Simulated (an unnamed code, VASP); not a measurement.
# Te2Pt (Moncheite) in two plane-wave programs

Aim: how closely do two programs agree when they are given the same cell, functional and k mesh? The cell is taken from a series of VASP runs on this material, whose earlier steps may have relaxed, scaled or displaced it; both programs get it as it stands.

Main program and level: unnamed code; plane waves, with VASP 6.6.1 beside it; band structure at LDA and band structure at LDA, spin-orbit coupling.

## (1) Starting point

Symmetry: P-3m1, No. 164, trigonal system. The conventional cell has a = 4.017 Å, b = 4.017 Å, c = 5.122 Å, α = 90.00°, β = 90.00°, γ = 120.00°. Te has 3 Pt at 2.68 Å nearest. Nearest to Pt lie 6 Te at 2.68 Å. Farther neighbours and most contacts between anions are not listed.

Structure file:

```
Te Pt
1.0
     4.01729    0.00000    0.00000
    -2.00864    3.47907    0.00000
     0.00000    0.00000    5.12167
Te Pt
2 1
Direct
  0.33333 0.66667 0.26236
  0.66667 0.33333 0.73764
  0.00000 0.00000 0.00000
```

## (2) VASP: band structure, LDA

A single point gives forces, pressure and levels at one fixed geometry, so differences don't come from the geometry; what else differs is listed under the comparison.

Lines of VASP's logs that name or quote its potential files are left out.

INCAR

```
SYSTEM = Te2Pt
PREC = Accurate
ENCUT = 400
EDIFF = 1E-06
NELM = 100
ISMEAR = 0
SIGMA = 0.05
LREAL = .FALSE.
ALGO = Normal
GGA = CA
NBANDS = 24
LASPH = .TRUE.
LORBIT = 11
LWAVE = .FALSE.
LCHARG = .FALSE.
KPAR = 2
```

POSCAR

```
Te2Pt
1.0
    4.0172852372      0.0000000000      0.0000000000
   -2.0086426186      3.4790710697      0.0000000000
    0.0000000000      0.0000000000      5.1216661010
Te Pt
2 1
Direct
    0.3333333333      0.6666666667      0.2623624959
    0.6666666667      0.3333333333      0.7376375041
    0.0000000000      0.0000000000      0.0000000000
```

KPOINTS

```
Automatic mesh
0
Gamma
6 6 4
0 0 0
```

KPOINTS_OPT

```
Line mode
16
Line-mode
Reciprocal
  0.00000000   0.00000000   0.00000000 GAMMA
  0.50000000   0.00000000   0.00000000 M

  0.50000000   0.00000000   0.00000000 M
  0.33333333   0.33333333   0.00000000 K

  0.33333333   0.33333333   0.00000000 K
  0.00000000   0.00000000   0.00000000 GAMMA

  0.00000000   0.00000000   0.00000000 GAMMA
  0.00000000   0.00000000   0.50000000 A

  0.00000000   0.00000000   0.50000000 A
  0.50000000   0.00000000   0.50000000 L

  0.50000000   0.00000000   0.50000000 L
  0.33333333   0.33333333   0.50000000 H

  0.33333333   0.33333333   0.50000000 H
  0.00000000   0.00000000   0.50000000 A

  0.50000000   0.00000000   0.50000000 L
  0.50000000   0.00000000   0.00000000 M

  0.33333333   0.33333333   0.00000000 K
  0.33333333   0.33333333   0.50000000 H
```

The projector-augmented-wave data sets are Te and Pt (LDA family, release 64).

Launch:

```sh
mpirun -np 2 vasp_std
```

Numbers of over 12 decimals in the logs are rounded to 6 here.

Log:

```text
[banner, memory and clock lines left out]
running    2 mpi-ranks, on    1 nodes
 distrk:  each k-point on    1 cores,    2 groups
 distr:  one band on    1 cores,    1 groups

 POSCAR found type information on POSCAR TePt
 POSCAR found :  2 types and       3 ions
 LDA part: xc-table for (Slater(with rela. corr.)+CA(PZ))
 , standard interpolation
 POSCAR, INCAR and KPOINTS ok, starting setup
 FFT: planning ... GRIDC
 FFT: planning ... GRID_SOFT
 FFT: planning ... GRID
 WAVECAR not read
 entering main loop
       N       E                     dE             d eps       ncg     rms          rms(c)
DAV:   1     0.801130916775E+02    0.80113E+02   -0.76616E+03  1168   0.625E+02
DAV:   2    -0.133085772224E+02   -0.93422E+02   -0.88996E+02  1408   0.145E+02
DAV:   3    -0.168009662149E+02   -0.34924E+01   -0.34735E+01  1464   0.270E+01
DAV:   4    -0.168430936292E+02   -0.42127E-01   -0.42123E-01  1360   0.345E+00
DAV:   5    -0.168441172554E+02   -0.10236E-02   -0.10236E-02  1472   0.511E-01    0.138E+01
DAV:   6    -0.165264106708E+02    0.31771E+00   -0.16027E+00  1312   0.872E+00    0.853E+00
DAV:   7    -0.164236396520E+02    0.10277E+00   -0.37487E-01  1240   0.492E+00    0.392E+00
DAV:   8    -0.163837042230E+02    0.39935E-01   -0.77364E-02  1464   0.186E+00    0.772E-01
DAV:   9    -0.163830726043E+02    0.63162E-03   -0.45570E-03  1368   0.375E-01    0.408E-01
DAV:  10    -0.163829024627E+02    0.17014E-03   -0.44449E-04  1416   0.111E-01    0.768E-02
DAV:  11    -0.163828975874E+02    0.48752E-05   -0.10124E-04  1376   0.451E-02    0.292E-02
DAV:  12    -0.163828977723E+02   -0.18489E-06   -0.37927E-06  1432   0.127E-02
   1 F= -.16382898E+02 E0= -.16382490E+02  d E =-.816506E-03
 Start KPOINTS_OPT (optional k-point list driver)
k-point batch [1-24\144]
       N       E                     dE             ncg
DAV:   1     0.418740944443E+04   -0.51545E+04     1160
DAV:   2     0.193493428553E+04   -0.22525E+04     1392
DAV:   3     0.185078306202E+04   -0.84151E+02     1480
DAV:   4     0.184967141136E+04   -0.11117E+01     1320
DAV:   5     0.184964186270E+04   -0.29549E-01     1512
DAV:   6     0.184964084524E+04   -0.10175E-02     1368
DAV:   7     0.184964080873E+04   -0.36502E-04     1496
DAV:   8     0.184964080742E+04   -0.13174E-05     1056
DAV:   9     0.184964080731E+04   -0.10258E-06     1088
[...]
k-point batch [121-144\144]
       N       E                     dE             ncg
DAV:   1     0.400549084231E+04   -0.11534E+05     1168
DAV:   2     0.181048879184E+04   -0.21950E+04     1448
DAV:   3     0.173340820218E+04   -0.77081E+02     1424
DAV:   4     0.173235835909E+04   -0.10498E+01     1416
DAV:   5     0.173233072532E+04   -0.27634E-01     1488
DAV:   6     0.173232980219E+04   -0.92313E-03     1448
DAV:   7     0.173232976977E+04   -0.32416E-04     1504
DAV:   8     0.173232976866E+04   -0.11171E-05     1128
DAV:   9     0.173232976856E+04   -0.99003E-07     1120
```

From OUTCAR (step 2):

```text
ion  position               nearest neighbor table
   1  0.333  0.667  0.262-   3 2.68   3 2.68   3 2.68   2 3.36   2 3.36   2 3.36   2 3.55   2 3.55
                             2 3.55
   2  0.667  0.333  0.738-   3 2.68   3 2.68   3 2.68   1 3.36   1 3.36   1 3.36   1 3.55   1 3.55
                             1 3.55
   3  0.000  0.000  0.000-   1 2.68   2 2.68   2 2.68   1 2.68   2 2.68   1 2.68

  LATTYP: Found a hexagonal cell.
 ALAT       =     4.0172852372
 C/A-ratio  =     1.2749072567

 Subroutine GETGRP returns: Found 12 space group operations
 (whereof 12 operations were pure point group operations)

The static configuration has the point symmetry D_3d.

 Found     24 irreducible k-points:

   k-points           NKPTS =     24   k-points in BZ     NKDIM =     24   number of bands    NBANDS=     24

   dimension x,y,z NGX =    28 NGY =   28 NGZ =   36
   dimension x,y,z NGXF=    56 NGYF=   56 NGZF=   72

   ENCUT  =  400.0 eV  29.40 Ry    5.42 a.u.   6.55  6.55  8.35*2*pi/ulx,y,z

   NELECT =      22.0000    total number of electrons

 k-points in reciprocal lattice and weights: Automatic mesh
   0.00000000  0.00000000  0.00000000       0.007
   0.16666667  0.00000000  0.00000000       0.042
   0.33333333  0.00000000  0.00000000       0.042
   0.50000000 -0.00000000  0.00000000       0.021
   0.16666667  0.16666667  0.00000000       0.042
   0.33333333  0.16666667  0.00000000       0.083
   0.33333333  0.33333333  0.00000000       0.014
   0.00000000  0.00000000  0.25000000       0.014
   0.16666667  0.00000000  0.25000000       0.042
[...]
0.33333333  0.16666667  0.50000000       0.083
   0.33333333  0.33333333  0.50000000       0.014

 average (electrostatic) potential at core
       1 -87.0329       2 -87.0329       3 -65.9564

 E-fermi :   8.9378

 k-point     1 :       0.0000    0.0000    0.0000
  band No.  band energies     occupation
    ...
      6       5.0729      2.00000
      7       5.0729      2.00000
      8       6.2038      2.00000
      9       8.4302      2.00000
     10       8.4302      2.00000
     11       9.8392      0.00000
     12       9.8392      0.00000
     13      10.5344      0.00000
     14      11.4529      0.00000
     15      13.2017      0.00000
    ...

 k-point     2 :       0.1667    0.0000    0.0000
  band No.  band energies     occupation
    ...
      7       4.9474      2.00000
      8       5.7969      2.00000
      9       7.0460      2.00000
     10       7.6171      2.00000
     11       8.6114      2.00000
     12      10.4997      0.00000
     13      10.7913      0.00000
     14      12.7809      0.00000
     15      13.7499      0.00000
     16      15.3550      0.00000
    ...

 k-point     3 :       0.3333    0.0000    0.0000
  band No.  band energies     occupation
    ...
      7       4.8652      2.00000
      8       5.3466      2.00000
      9       6.3018      2.00000
     10       6.4030      2.00000
     11       7.0097      2.00000
     12       9.7880      0.00000
     13      11.2833      0.00000
     14      12.7095      0.00000
     15      14.5241      0.00000
     16      15.0310      0.00000
    ...

  Total        0.0076647      0.0076647      0.0170101      0.0000000      0.0000000     -0.0000000
  in kB        0.1715538      0.1715538      0.3807249      0.0000000      0.0000000     -0.0000000
  external PRESSURE =       0.2412775 kB  Pullay stress =       0.0000000 kB

  energy-cutoff  :      400.00
  volume of cell :       71.58
      direct lattice vectors                 reciprocal lattice vectors
     4.017285237  0.000000000  0.000000000     0.248924321  0.143716524  0.000000000
    -2.008642619  3.479071070  0.000000000     0.000000000  0.287433047  0.000000000
     0.000000000  0.000000000  5.121666101     0.000000000  0.000000000  0.195248964

 POSITION                                       TOTAL-FORCE (eV/Angst)
 -----------------------------------------------------------------------------------
     -0.00000      2.31938      1.34373         0.000000      0.000000      0.000096
      2.00864      1.15969      3.77793        -0.000000     -0.000000     -0.000096
      0.00000      0.00000      0.00000        -0.000000      0.000000      0.000000
 -----------------------------------------------------------------------------------
    total drift:                                0.000000     -0.000000     -0.000000

  FREE ENERGIE OF THE ION-ELECTRON SYSTEM (eV)
  ---------------------------------------------------
  free  energy   TOTEN  =       -16.3828977723 eV

  energy  without entropy=      -16.3820812668  energy(sigma->0) =      -16.38248952

 total charge
# of ion       s       p       d       tot
------------------------------------------
    1        1.402   1.877   0.080   3.359
    2        1.402   1.877   0.080   3.359
    3        0.683   0.652   8.117   9.452
--------------------------------------------------
tot          3.488   4.405   8.278  16.171

[... 3 further parts left out ...]
```

Spin-orbit coupling is off here; with elements this heavy it splits and shifts levels by tenths of an eV or more.

## (3) the unnamed code: band structure, LDA

The unnamed code runs on its default PAW (the set named soft_2) files.

The same cell, functional (in two slightly different forms), mesh and smearing now go to the unnamed code, which takes its cutoff from its data sets.

input.yaml

```yaml
crystal:
  lattice:
    - [4.0172852372, 0.0, 0.0]
    - [-2.0086426186, 3.4790710697, 0.0]
    - [0.0, 0.0, 5.121666101]
  atoms:
    - { symbol: Te, position: [0.3333333333, 0.6666666667, 0.2623624959] }
    - { symbol: Te, position: [0.6666666667, 0.3333333333, 0.7376375041] }
    - { symbol: Pt, position: [0.0, 0.0, 0.0] }
hamiltonian:
  xc: lda
  pseudopotentials: { kind: paw }
kpoints:
  mp_grid: { grid: [6, 6, 4] }
  band_path:
    path:
      - [0.0, 0.0, 0.0]
      - [0.13333, 0.0, 0.0]
      - [0.3, 0.0, 0.0]
      - [0.46667, 0.0, 0.0]
      - [0.46667, 0.06667, 0.0]
      - [0.41111, 0.17778, 0.0]
      - [0.35556, 0.28889, 0.0]
      - [0.28889, 0.28889, 0.0]
      - [0.17778, 0.17778, 0.0]
      - [0.06667, 0.06667, 0.0]
      - [0.0, 0.0, 0.03333]
      - [0.0, 0.0, 0.2]
      - [0.0, 0.0, 0.36667]
      - [0.0, 0.0, 0.5]
      - [0.16667, 0.0, 0.5]
      - [0.3, 0.0, 0.5]
      - [0.46667, 0.0, 0.5]
      - [0.46667, 0.06667, 0.5]
      - [0.41111, 0.17778, 0.5]
      - [0.35556, 0.28889, 0.5]
      - [0.28889, 0.28889, 0.5]
      - [0.17778, 0.17778, 0.5]
      - [0.06667, 0.06667, 0.5]
      - [0.5, 0.0, 0.46667]
      - [0.5, 0.0, 0.3]
      - [0.5, 0.0, 0.13333]
      - [0.33333, 0.33333, 0.0]
      - [0.33333, 0.33333, 0.16667]
      - [0.33333, 0.33333, 0.33333]
      - [0.33333, 0.33333, 0.5]
    npoints: 1
scf:
  occupations: { method: gaussian, width: 0.05 }
  n_extra_bands: 7
output:
  forces: true
  stress: true
  eigenvalues: true
  write_density: true
  write_potential: true
  elf: true
  volumetric_format: npy
```

Launch:

```sh
dft run input.yaml --threads 2 --pin off --max-ram 4608MiB --backend cpu --events-out ev --progress --plain --runs-dir out
```

Log:

```text
scf.n_extra_bands = 7 over 25 filled bands (N_el = 50.0): the run solves 32 bands
Engine: dft, aarch64-unknown-linux-gnu
Pseudopotentials: kind: paw
Pseudopotential: Te, paw, valence charge 16, recommended cutoff 420 eV (normal), Te.paw
Pseudopotential: Pt, paw, valence charge 18, recommended cutoff 420 eV (normal), Pt.paw
Functional definition: SPW92
  exchange = slater_x
  correlation = pw_c
Crystal: 3 atoms, lattice volume = 71.583 Å³
Basis set: ecut = 420 eV, 1409 PW (Γ)
Bands: 32, of which v1, the nominal top of the filled ones, is band 25 counted from 1 (24 counted from 0)
Symmetry: 12 space group operations
Space group: P-3m1 (ITA 164), of the structure as read, at distance tolerance 4.2e-5 Å
k-points: 24 of 144
Non-local potential: Te, projectors of the file, l = 0: 2, l = 1: 2, l = 2: 2, l = 3: 2
Non-local potential: Pt, projectors of the file, l = 0: 3, l = 1: 2, l = 2: 2, l = 3: 1
PAW form: soft (Blöchl's): semilocal exchange-correlation on the pseudo side does not see the compensation charge
PAW frozen core: Te, regenerated for the run's functional, and the local potential with it (the file was generated under x = pbe(κ = 0.804, μ = 0.219515), c = pbe(β = 0.066725))
PAW frozen core: Pt, regenerated for the run's functional, and the local potential with it (the file was generated under x = pbe(κ = 0.804, μ = 0.219515), c = pbe(β = 0.066725))
PAW one-centre angular grid: Te, 590 points (default); XC on 64 Gauss nodes
PAW one-centre angular grid: Pt, 590 points (default); XC on 64 Gauss nodes
Initial density: superposition of atomic densities (neutral atoms: chi_scale 0, normalization atom), corrected by the library's trained network
Initial wavefunctions: pseudopotential atomic-orbital guess
Functional: x = slater, c = lda
SCF iter   1: F=—  HF=-25900.641670 eV  |F-HF|=—  |Δ(HF+E_count)|=         —  Δρ=6.42e-3  dr2=1.99e-2  ethr=1.77e-3  ⟨swp⟩=6.7  Hψ=3438  notcnv=0  defer=3
preconditioner: auto → LDOS  [insulator: Δε(μ)=0.167 eV  Ē_g=10.295 eV  σ=0.050 eV  W_gap=0.83  n_scr=22 (ndim 8)  ℏωp=20.6 eV  f_vac=0.011  D(μ)=0.60/eV (n_scr^D=2)  ε∞_Penn≈5.0  β→1.0]
SCF iter   2: F=—  HF=-25900.644315 eV  |F-HF|=—  |Δ(HF+E_count)|=   2.64e-3  Δρ=6.13e-3  dr2=3.78e-2  ethr=3.99e-5  ⟨swp⟩=2.2  Hψ=1662  notcnv=0  defer=49
preconditioner: auto → Resta (q_TF=auto, 2.570 Å⁻¹)  ε∞=5.0  [insulator: Δε(μ)=0.094 eV  Ē_g=10.322 eV  σ=0.050 eV  W_gap=0.77  n_scr=22 (ndim 8)  ℏωp=20.6 eV  f_vac=0.008  D(μ)=0.78/eV (n_scr^D=2)  ε∞_Penn≈5.0  β→0.5]
SCF iter   3: F=—  HF=-25900.634964 eV  |F-HF|=—  |Δ(HF+E_count)|=   9.35e-3  Δρ=1.35e-3  dr2=5.50e-4  ethr=3.99e-5  ⟨swp⟩=3.0  Hψ=1404  notcnv=0  defer=49
SCF iter   4: F=—  HF=-25900.634838 eV  |F-HF|=—  |Δ(HF+E_count)|=   1.25e-4  Δρ=2.86e-4  dr2=5.25e-5  ethr=1.10e-6  ⟨swp⟩=2.5  Hψ=1211  notcnv=0  defer=49
SCF iter   5: F=—  HF=-25900.634814 eV  |F-HF|=—  |Δ(HF+E_count)|=   2.46e-5  Δρ=4.55e-5  dr2=2.11e-6  ethr=1.05e-7  ⟨swp⟩=2.0  Hψ=998  notcnv=0  defer=49
SCF iter   6: F=—  HF=-25900.634813 eV  |F-HF|=—  |Δ(HF+E_count)|=   3.83e-7  Δρ=1.27e-5  dr2=1.47e-7  ethr=4.21e-9  ⟨swp⟩=2.3  Hψ=1044  notcnv=0  defer=49
SCF iter   7: F=-25900.634813 eV  HF=-25900.634813 eV  |F-HF|=4.12e-9  |Δ(HF+E_count)|=   1.35e-8  Δρ=3.88e-6  dr2=1.55e-8  ethr=2.00e-10  ⟨swp⟩=13.0  Hψ=5198  notcnv=0
SCF 1 converged in 7 iterations: F = -25900.634813 eV  dr2 = 1.55e-8
  greatest PAW one-centre occupation: 1.000 electrons in one spin orbital (limit 2), on the Pt atom at site 2 (counted from 0), in its partial waves of l = 0
NSCF: frozen V_eff on 30 k-points
SCF converged after 7 iterations
Free energy (F): -25900.634813 eV
Harris-Foulkes:  -25900.634813 eV  (|F-HF|=4.12e-9)
Internal energy: -25900.634055 eV  (E = F + TS)
E sigma→0 (E₀):  -25900.634434 eV
Entropy (-TS):   -0.000759 eV (-0.253 meV/atom)
Fermi energy:    13.943752 eV
--- Per-component energies (eV) ---
  E_band       = -691.237775
  E_kinetic    = 1005.873925
  E_local      = -4384.306865  (includes V_loc(G=0)·N_el)
  E_nonlocal   = -403.079921
  E_hartree    = 2333.593447
  E_xc         = -510.393303
  E_vxc        = -515.495145  (∫ρ·V_xc dr)
  E_paw        = -18198.523876  (= ΣΔE_a)
  E_vpaw       = -1061.416974  (= ΣTr[D̂ρ^β])
  E_aug_tail   = -0.000137  (compensation charges beyond the density's cutoff)
  E_ewald      = -5745.618517
  E_core_change = 1.821192  (= ΣΔE_core)
  E_smearing   = -0.000759  (= −TS)
  E_closure    = 0.000000  (closes the sum)
  Σ components = -25900.634813   (vs F -25900.634813, Δ=0.00e0)
--- Forces (eV/Å), atoms counted from 1 ---
  atom   1  Te    -0.00000000     0.00000000    -0.03975193
  atom   2  Te     0.00000000    -0.00000000     0.03975193
  atom   3  Pt     0.00000000    -0.00000000     0.00000000
  max |Σ_I F_I| component: 1.16e-18 eV/Å
--- Stress (GPa, compression-positive) ---
       -0.214400       0.000000       0.000000
        0.000000      -0.214400       0.000000
       -0.000000       0.000000      -0.099804
  P = ⅓ Tr σ = -0.1762 GPa (-1.762 kbar)
--- Band table (eV; the first three rows and the last of 24) ---
  k-point 0: bands = [... 21 lower, 11.2182, 13.4420, 13.4420, 14.8555, 14.8555, 15.5341, 16.4981, 18.1732, ... 3 higher]
  k-point 1: bands = [... 21 lower, 11.3021, 12.9877, 12.9877, 14.0921, 15.5377, 15.5377, 17.0705, 19.1166, ... 3 higher]
  k-point 2: bands = [... 21 lower, 11.5956, 12.5454, 12.6621, 12.6621, 16.2236, 16.2236, 18.1015, 19.0000, ... 3 higher]
  k-point 23: bands = [... 21 lower, 9.8395, 10.3916, 11.1965, 11.1965, 16.5548, 16.5548, 19.8430, 20.8041, ... 3 higher]
```

The job ended after 4.9 s (2 threads of Arm Neoverse N1, shared host; peak memory 0.34 GiB).

## (4) Comparison

Known differences besides the potentials themselves: the two LDA forms differ slightly; the data sets hold 50 valence electrons in the unnamed code (default PAW (the set named soft_2) files) and 22 in VASP; the cutoff is 420 eV in the unnamed code and 400 eV in VASP; VASP's log shows a relativistic correction to its local exchange, the unnamed code's none. Total energies have different zeros and are not compared.

Compared:

| quantity | unnamed code | VASP | difference |
| --- | --- | --- | --- |
| pressure (GPa) | -0.18 | 0.02 | -0.20 |

At this near-relaxed geometry the largest component of a force difference is 40 meV/Å. Levels from 3 eV below to 2 eV above the Fermi level differ by 13 meV r.m.s. and 41 meV at most; each VASP level is matched to the nearest of the unnamed code, which flatters the figure a little. The unnamed code's pressure holds a Pulay correction of 0.05 GPa; VASP's holds none.

## (5) What the set-up changes

Further runs change the set-up of one program: the unnamed code's method, potentials or start, or VASP's data sets, cutoff or form of LDA. The table gives the unnamed code less VASP for each quantity, since a change that brings one quantity closer may part another.

| run | r.m.s. force difference (meV/Å) | pressure (GPa) |
| --- | --- | --- |
| as above | 19 | -0.20 |
| cores kept as stored | 17 | -0.16 |
| unnamed code's all-electron LAPW method | 18 | -0.17 |
| unnamed code's larger PAW set (cutoff 900 eV) | 17 | -0.16 |
| norm-conserving potentials (cutoff 1143 eV) | 24 | -0.38 |

Wall times of the further runs, in the table's order: the unnamed code 4.8 s, the unnamed code 41 s, the unnamed code 15 s and the unnamed code 17 s, on 2 threads of Arm Neoverse N1, shared host.

(Part 1 of 2 ends here.)

[Lines on the potential files, build, host, timing and source positions are cut from VASP's logs without a mark.]

[Logs are printed without paths, hosts, clocks, repeated set-up lines and the standing remarks that a program may print on its own settings, such as how far it seeks lower states.]

[Hosts, paths, dates, database ids (printed as entryN), source tags and the programs' standing remarks are cut or masked in the printed files.]
